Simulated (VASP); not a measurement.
# Cs2InAgCl6: input slips in a band-gap run and what they do, part 2 of 2

Some runs for the gap of Cs2InAgCl6 get a fault in the input on purpose. Which of them show, and how? The starting structure is a measured crystal structure from the Crystallography Open Database. The atoms were first relaxed with LDA in that cell, in a run that isn't shown, and the relaxed structure is the one below.

VASP 6.6.1.

Results so far: reference 0.719 eV.

## 4. Bands with no empty bands

Level of this step: LDA; plane waves and PAW (Cs_sv, In_d, Ag, Cl) (VASP).

A slip made on purpose: no empty bands. Against step 2 the input has NBANDS = 42 and no band path (also changed: NELM).

File INCAR:

```
SYSTEM = Cs2InAgCl6
PREC = Accurate
ENCUT = 350
EDIFF = 1E-06
NELM = 60
ISMEAR = 0
SIGMA = 0.03
LREAL = .FALSE.
ALGO = Normal
GGA = CA
NBANDS = 42
LASPH = .TRUE.
LORBIT = 11
LWAVE = .FALSE.
LCHARG = .FALSE.
KPAR = 8
NCORE = 2
```

File POSCAR:

```
Cs2InAgCl6
1.0
    0.0000000000      5.2345000000      5.2345000000
    5.2345000000      0.0000000000      5.2345000000
    5.2345000000      5.2345000000      0.0000000000
Cs In Ag Cl
2 1 1 6
Direct
    0.7500000000      0.7500000000      0.7500000000
    0.2500000000      0.2500000000      0.2500000000
    0.0000000000      0.0000000000      0.0000000000
    0.5000000000      0.5000000000      0.5000000000
    0.7569838055      0.7569838055      0.2430161945
    0.2430161945      0.2430161945      0.7569838055
    0.7569838055      0.2430161945      0.7569838055
    0.2430161945      0.7569838055      0.7569838055
    0.2430161945      0.7569838055      0.2430161945
    0.7569838055      0.2430161945      0.2430161945
```

File KPOINTS:

```
Automatic mesh
0
Gamma
4 4 4
0 0 0
```

Potentials, in the order of the species: Cs_sv, In_d, Ag and Cl (LDA family, release 64).

The run is started by

```
> mpirun -np 16 vasp_std
```

The log of the run:

```text
[... set-up lines as in an earlier step ...]
 entering main loop
       N       E                     dE             d eps       ncg     rms          rms(c)
DAV:   1     0.692205206966E+03    0.69221E+03   -0.30285E+04   672   0.137E+03
DAV:   2     0.557682401280E+02   -0.63644E+03   -0.63644E+03   836   0.359E+02
DAV:   3    -0.326970206883E+02   -0.88465E+02   -0.88465E+02   808   0.143E+02
DAV:   4    -0.376167671600E+02   -0.49197E+01   -0.49197E+01   814   0.353E+01
[...]
DAV:  12    -0.365965542680E+02   -0.59351E-05   -0.47007E-05   788   0.417E-02    0.868E-03
DAV:  13    -0.365965558293E+02   -0.15613E-05   -0.15002E-05   460   0.178E-02    0.376E-03
DAV:  14    -0.365965563503E+02   -0.52100E-06   -0.55642E-06   342   0.633E-03
 -----------------------------------------------------------------------------
|                                                                             |
|           W    W    AA    RRRRR   N    N  II  N    N   GGGG   !!!           |
|           W    W   A  A   R    R  NN   N  II  NN   N  G    G  !!!           |
|           W    W  A    A  R    R  N N  N  II  N N  N  G       !!!           |
|           W WW W  AAAAAA  RRRRR   N  N N  II  N  N N  G  GGG   !            |
|           WW  WW  A    A  R   R   N   NN  II  N   NN  G    G                |
|           W    W  A    A  R    R  N    N  II  N    N   GGGG   !!!           |
|                                                                             |
|     Your highest band is occupied at some k-points! Unless you are          |
|     performing a calculation for an insulator or semiconductor, without     |
|     unoccupied bands, you have included TOO FEW BANDS!! Please increase     |
|     the parameter NBANDS in file INCAR to ensure that the highest band      |
|     is unoccupied at all k-points. It is always recommended to include      |
|     a few unoccupied bands to accelerate the convergence of                 |
|     molecular-dynamics runs (even for insulators or semiconductors),        |
|     since the presence of unoccupied bands improves wavefunction            |
|     prediction and helps to suppress 'band-crossings'.                      |
|                                                                             |
 -----------------------------------------------------------------------------

   1 F= -.36596556E+02 E0= -.36596556E+02  d E =-.823183E-21
```

Elapsed: 8.4 s, on 16 MPI ranks of AMD EPYC 7R43, shared host; peak memory 3.3 GiB; 2.1 min of CPU time.

Parts of OUTCAR (step 4):

```text
  Total       -4.8068188     -4.8068188     -4.8068188     -0.0000000      0.0000000     -0.0000000
  in kB      -26.8480486    -26.8480486    -26.8480486     -0.0000000      0.0000000     -0.0000000
  external PRESSURE =     -26.8480486 kB  Pullay stress =       0.0000000 kB

 POSITION                                       TOTAL-FORCE (eV/Angst)
 -----------------------------------------------------------------------------------
      7.85175      7.85175      7.85175         0.000000      0.000000      0.000000
      2.61725      2.61725      2.61725        -0.000000     -0.000000     -0.000000
      0.00000      0.00000      0.00000         0.000000     -0.000000      0.000000
      5.23450      5.23450      5.23450         0.000000      0.000000      0.000000
      5.23450      5.23450      7.92486         0.000000      0.000000     -0.009816
      5.23450      5.23450      2.54414         0.000000      0.000000      0.009816
      5.23450      7.92486      5.23450         0.000000     -0.009816      0.000000
      7.92486      5.23450      5.23450        -0.009816      0.000000      0.000000
      5.23450      2.54414      5.23450         0.000000      0.009816      0.000000
      2.54414      5.23450      5.23450         0.009816      0.000000      0.000000
 -----------------------------------------------------------------------------------
    total drift:                               -0.000000     -0.000000     -0.000000

  FREE ENERGIE OF THE ION-ELECTRON SYSTEM (eV)
  ---------------------------------------------------
  free  energy   TOTEN  =       -36.5965563503 eV

  energy  without entropy=      -36.5965563503  energy(sigma->0) =      -36.59655635

[... 1 part as in an earlier step ...]

[... 2 further parts left out ...]
[key lines of the parts left out:]
E-fermi :   1.3808
```

The run converges, yet it holds no empty band, so no gap can be read from it.

## 5. Bands with a cutoff far too low

A slip made on purpose: a cutoff far too low. Against step 2 the input has ENCUT = 120 (also changed: NELM).

INCAR: that of step 4 with these lines changed.

```diff
@@ -2,3 +2,3 @@
 PREC = Accurate
-ENCUT = 350
+ENCUT = 120
 EDIFF = 1E-06
@@ -10,3 +10,3 @@
 GGA = CA
-NBANDS = 42
+NBANDS = 66
 LASPH = .TRUE.
```

POSCAR is that of step 4.

KPOINTS is that of step 4.

File KPOINTS_OPT:

```
Line mode
8
Line-mode
Reciprocal
  0.00000000   0.00000000   0.00000000 GAMMA
  0.50000000   0.00000000   0.50000000 X

  0.50000000   0.00000000   0.50000000 X
  0.50000000   0.25000000   0.75000000 W

  0.50000000   0.25000000   0.75000000 W
  0.37500000   0.37500000   0.75000000 K

  0.37500000   0.37500000   0.75000000 K
  0.00000000   0.00000000   0.00000000 GAMMA

  0.00000000   0.00000000   0.00000000 GAMMA
  0.50000000   0.50000000   0.50000000 L

  0.50000000   0.50000000   0.50000000 L
  0.62500000   0.25000000   0.62500000 U

  0.62500000   0.25000000   0.62500000 U
  0.50000000   0.25000000   0.75000000 W

  0.50000000   0.25000000   0.75000000 W
  0.50000000   0.50000000   0.50000000 L

  0.50000000   0.50000000   0.50000000 L
  0.37500000   0.37500000   0.75000000 K

  0.62500000   0.25000000   0.62500000 U
  0.50000000   0.00000000   0.50000000 X
```

The run is started by

```
> mpirun -np 16 vasp_std
```

The log of the run:

```text
[... set-up lines as in an earlier step ...]
 entering main loop
       N       E                     dE             d eps       ncg     rms          rms(c)
DAV:   1     0.241101751858E+03    0.24110E+03   -0.16433E+04  1184   0.346E+02
DAV:   2    -0.449341385505E+01   -0.24560E+03   -0.23907E+03  1320   0.132E+02
DAV:   3    -0.149258841649E+02   -0.10432E+02   -0.10370E+02  1264   0.277E+01
DAV:   4    -0.149933669825E+02   -0.67483E-01   -0.67414E-01  1272   0.235E+00
[...]
DAV:  12     0.238257193962E+01    0.55400E-05   -0.13310E-04  1214   0.437E-02    0.976E-02
DAV:  13     0.238257990440E+01    0.79648E-05   -0.27880E-05  1224   0.236E-02    0.342E-02
DAV:  14     0.238257962899E+01   -0.27541E-06   -0.12418E-06   934   0.343E-03
   1 F= 0.23825796E+01 E0= 0.23830765E+01  d E =-.993776E-03
 Start KPOINTS_OPT (optional k-point list driver)
k-point batch [1-8\80]
       N       E                     dE             ncg
DAV:   1    -0.191753859668E+04   -0.53545E+04     1248
DAV:   2    -0.393859692818E+04   -0.20211E+04     1336
DAV:   3    -0.402105427571E+04   -0.82457E+02     1258
DAV:   4    -0.402153127181E+04   -0.47700E+00     1246
DAV:   5    -0.402153577693E+04   -0.45051E-02     1248
DAV:   6    -0.402153584155E+04   -0.64619E-04     1254
DAV:   7    -0.402153584270E+04   -0.11520E-05     1032
DAV:   8    -0.402153584274E+04   -0.39129E-07      880
[...]
k-point batch [73-80\80]
       N       E                     dE             ncg
DAV:   1    -0.193878602808E+04   -0.84150E+04     1256
DAV:   2    -0.393409741522E+04   -0.19953E+04     1248
DAV:   3    -0.401090406811E+04   -0.76807E+02     1296
DAV:   4    -0.401136750933E+04   -0.46344E+00     1296
DAV:   5    -0.401137142568E+04   -0.39164E-02     1320
DAV:   6    -0.401137146871E+04   -0.43022E-04     1312
DAV:   7    -0.401137146938E+04   -0.67206E-06     1056
```

It took 10 s on 16 MPI ranks; peak memory 2.2 GiB; 2.5 min of CPU time.

From OUTCAR (step 5):

```text
  Total     -383.5624118   -383.5624118   -383.5624118      0.0000000      0.0000000      0.0000000
  in kB    -2142.3529167  -2142.3529167  -2142.3529167      0.0000000      0.0000000      0.0000000
  external PRESSURE =   -2142.3529167 kB  Pullay stress =       0.0000000 kB

 POSITION                                       TOTAL-FORCE (eV/Angst)
 -----------------------------------------------------------------------------------
      7.85175      7.85175      7.85175        -0.000000      0.000000      0.000000
      2.61725      2.61725      2.61725        -0.000000      0.000000      0.000000
      0.00000      0.00000      0.00000        -0.000000      0.000000      0.000000
      5.23450      5.23450      5.23450        -0.000000      0.000000     -0.000000
      5.23450      5.23450      7.92486        -0.000000      0.000000     -0.250770
      5.23450      5.23450      2.54414        -0.000000      0.000000      0.250770
      5.23450      7.92486      5.23450        -0.000000     -0.250770      0.000000
      7.92486      5.23450      5.23450        -0.250770      0.000000      0.000000
      5.23450      2.54414      5.23450        -0.000000      0.250770      0.000000
      2.54414      5.23450      5.23450         0.250770      0.000000      0.000000
 -----------------------------------------------------------------------------------
    total drift:                               -0.000000     -0.000000      0.000000

  FREE ENERGIE OF THE ION-ELECTRON SYSTEM (eV)
  ---------------------------------------------------
  free  energy   TOTEN  =         2.3825796290 eV

  energy  without entropy=        2.3835734050  energy(sigma->0) =        2.38307652

[... 1 part as in an earlier step ...]

[... 2 further parts left out ...]
[key lines of the parts left out:]
E-fermi :   1.3277
```

With a cutoff far too low there is no gap to read, since by its occupations the run counts as a metal (its levels may still leave one).

## 6. Bands with a wide metal-type smearing

A slip made on purpose: a wide metal-type smearing. Against step 2 the input has ISMEAR = 1 and SIGMA = 1 (also changed: NELM).

INCAR: that of step 5 with these lines changed.

```diff
@@ -2,7 +2,7 @@
 PREC = Accurate
-ENCUT = 120
+ENCUT = 350
 EDIFF = 1E-06
 NELM = 60
-ISMEAR = 0
-SIGMA = 0.03
+ISMEAR = 1
+SIGMA = 1
 LREAL = .FALSE.
```

POSCAR is that of step 5.

KPOINTS is that of step 5.

KPOINTS_OPT is that of step 5.

The run is started by

```
> mpirun -np 16 vasp_std
```

The log of the run:

```text
[... set-up lines as in an earlier step ...]
 entering main loop
       N       E                     dE             d eps       ncg     rms          rms(c)
DAV:   1     0.577704018159E+03    0.57770E+03   -0.28330E+04  1064   0.872E+02
DAV:   2     0.340554190019E+02   -0.54365E+03   -0.50659E+03  1218   0.231E+02
DAV:   3    -0.352438466858E+02   -0.69299E+02   -0.68246E+02  1286   0.985E+01
DAV:   4    -0.378442501036E+02   -0.26004E+01   -0.25876E+01  1312   0.209E+01
[...]
DAV:  12    -0.362868467487E+02    0.28746E-05   -0.12059E-04  1262   0.583E-02    0.455E-02
DAV:  13    -0.362868390189E+02    0.77298E-05   -0.67293E-05  1312   0.670E-02    0.134E-02
DAV:  14    -0.362868381151E+02    0.90374E-06   -0.67298E-06  1372   0.193E-02
   1 F= -.36286838E+02 E0= -.36604344E+02  d E =0.952518E+00
 Start KPOINTS_OPT (optional k-point list driver)
k-point batch [1-8\80]
       N       E                     dE             ncg
DAV:   1     0.117100677672E+04   -0.48138E+04     1056
DAV:   2    -0.313512364860E+04   -0.43061E+04     1208
DAV:   3    -0.369872138974E+04   -0.56360E+03     1260
DAV:   4    -0.372154789270E+04   -0.22827E+02     1288
DAV:   5    -0.372250924446E+04   -0.96135E+00     1556
DAV:   6    -0.372253031201E+04   -0.21068E-01     1408
DAV:   7    -0.372253080020E+04   -0.48819E-03     1592
DAV:   8    -0.372253080824E+04   -0.80472E-05     1336
DAV:   9    -0.372253080844E+04   -0.20154E-06      936
[...]
k-point batch [73-80\80]
       N       E                     dE             ncg
DAV:   1     0.108162899077E+04   -0.99503E+04     1056
DAV:   2    -0.319563076602E+04   -0.42773E+04     1232
DAV:   3    -0.372845359221E+04   -0.53282E+03     1258
DAV:   4    -0.374929763220E+04   -0.20844E+02     1336
DAV:   5    -0.375013457283E+04   -0.83694E+00     1504
DAV:   6    -0.375016061870E+04   -0.26046E-01     1488
DAV:   7    -0.375016155612E+04   -0.93743E-03     1576
DAV:   8    -0.375016156484E+04   -0.87234E-05     1424
DAV:   9    -0.375016156499E+04   -0.14286E-06      968
```

Run time: 55 s. Hardware: 16 MPI ranks; peak memory 4 GiB; 14 min of CPU time.

Parts of OUTCAR (step 6):

```text
  Total       -6.3681868     -6.3681868     -6.3681868      0.0000000     -0.0000000      0.0000000
  in kB      -35.5689271    -35.5689271    -35.5689271      0.0000000     -0.0000000      0.0000000
  external PRESSURE =     -35.5689271 kB  Pullay stress =       0.0000000 kB

 POSITION                                       TOTAL-FORCE (eV/Angst)
 -----------------------------------------------------------------------------------
      7.85175      7.85175      7.85175        -0.000000     -0.000000     -0.000000
      2.61725      2.61725      2.61725        -0.000000      0.000000      0.000000
      0.00000      0.00000      0.00000        -0.000000      0.000000      0.000000
      5.23450      5.23450      5.23450        -0.000000     -0.000000      0.000000
      5.23450      5.23450      7.92486        -0.000000      0.000000     -0.128175
      5.23450      5.23450      2.54414        -0.000000      0.000000      0.128175
      5.23450      7.92486      5.23450        -0.000000     -0.128175      0.000000
      7.92486      5.23450      5.23450        -0.128175      0.000000      0.000000
      5.23450      2.54414      5.23450        -0.000000      0.128175      0.000000
      2.54414      5.23450      5.23450         0.128175      0.000000      0.000000
 -----------------------------------------------------------------------------------
    total drift:                               -0.000000     -0.000000     -0.000000

  FREE ENERGIE OF THE ION-ELECTRON SYSTEM (eV)
  ---------------------------------------------------
  free  energy   TOTEN  =       -36.2868381151 eV

  energy  without entropy=      -37.2393557189  energy(sigma->0) =      -36.60434398

[... 2 parts as in an earlier step ...]

[... 1 further part left out ...]
[key lines of the parts left out:]
E-fermi :   0.9655
```

With a wide metal-type smearing the gap is 0.850 eV, +0.131 eV from the reference.

## 7. The runs compared

```
                       run          ended  gap (eV)  change (eV)  core minutes
                 reference      converged     0.719            -          19.7
  too few electronic steps  not converged         -            -          6.93
            no empty bands      converged         -            -          2.24
      a cutoff far too low      converged      none            -          2.72
a wide metal-type smearing      converged      0.85        0.131          14.7
```

Core minutes are wall time times ranks of the run shown, on a shared host.

## 8. Results

- reference gap: 0.719 eV
- gap with a cutoff far too low: none to read from the occupations
- gap with a wide metal-type smearing: 0.850 eV
- run with too few electronic steps: not converged
- run with no empty bands: converged

What this shows: The run with too few electronic steps didn't converge. The run without empty bands converged, and still can't show a gap. Finished, but with signs in the output that stand out against the reference: a cutoff far too low, with no gap to read, since by its occupations the run counts as a metal (its levels may still leave one) (signs: a stress of up to 214.2 GPa and forces of up to 0.25 eV/Å); a wide metal-type smearing, with the gap changed by +0.13 eV (signs: a large entropy term in the energy and forces of up to 0.13 eV/Å). Further runs on this material are not shown.

[Lines on the potential files, build, host, timing and source positions are cut from VASP's logs without a mark.]

[Logs are printed without paths, hosts, clocks, repeated set-up lines and the standing remarks that a program may print on its own settings, such as how far it seeks lower states.]

[Hosts, paths, dates, database ids (printed as entryN), source tags and the programs' standing remarks are cut or masked in the printed files.]
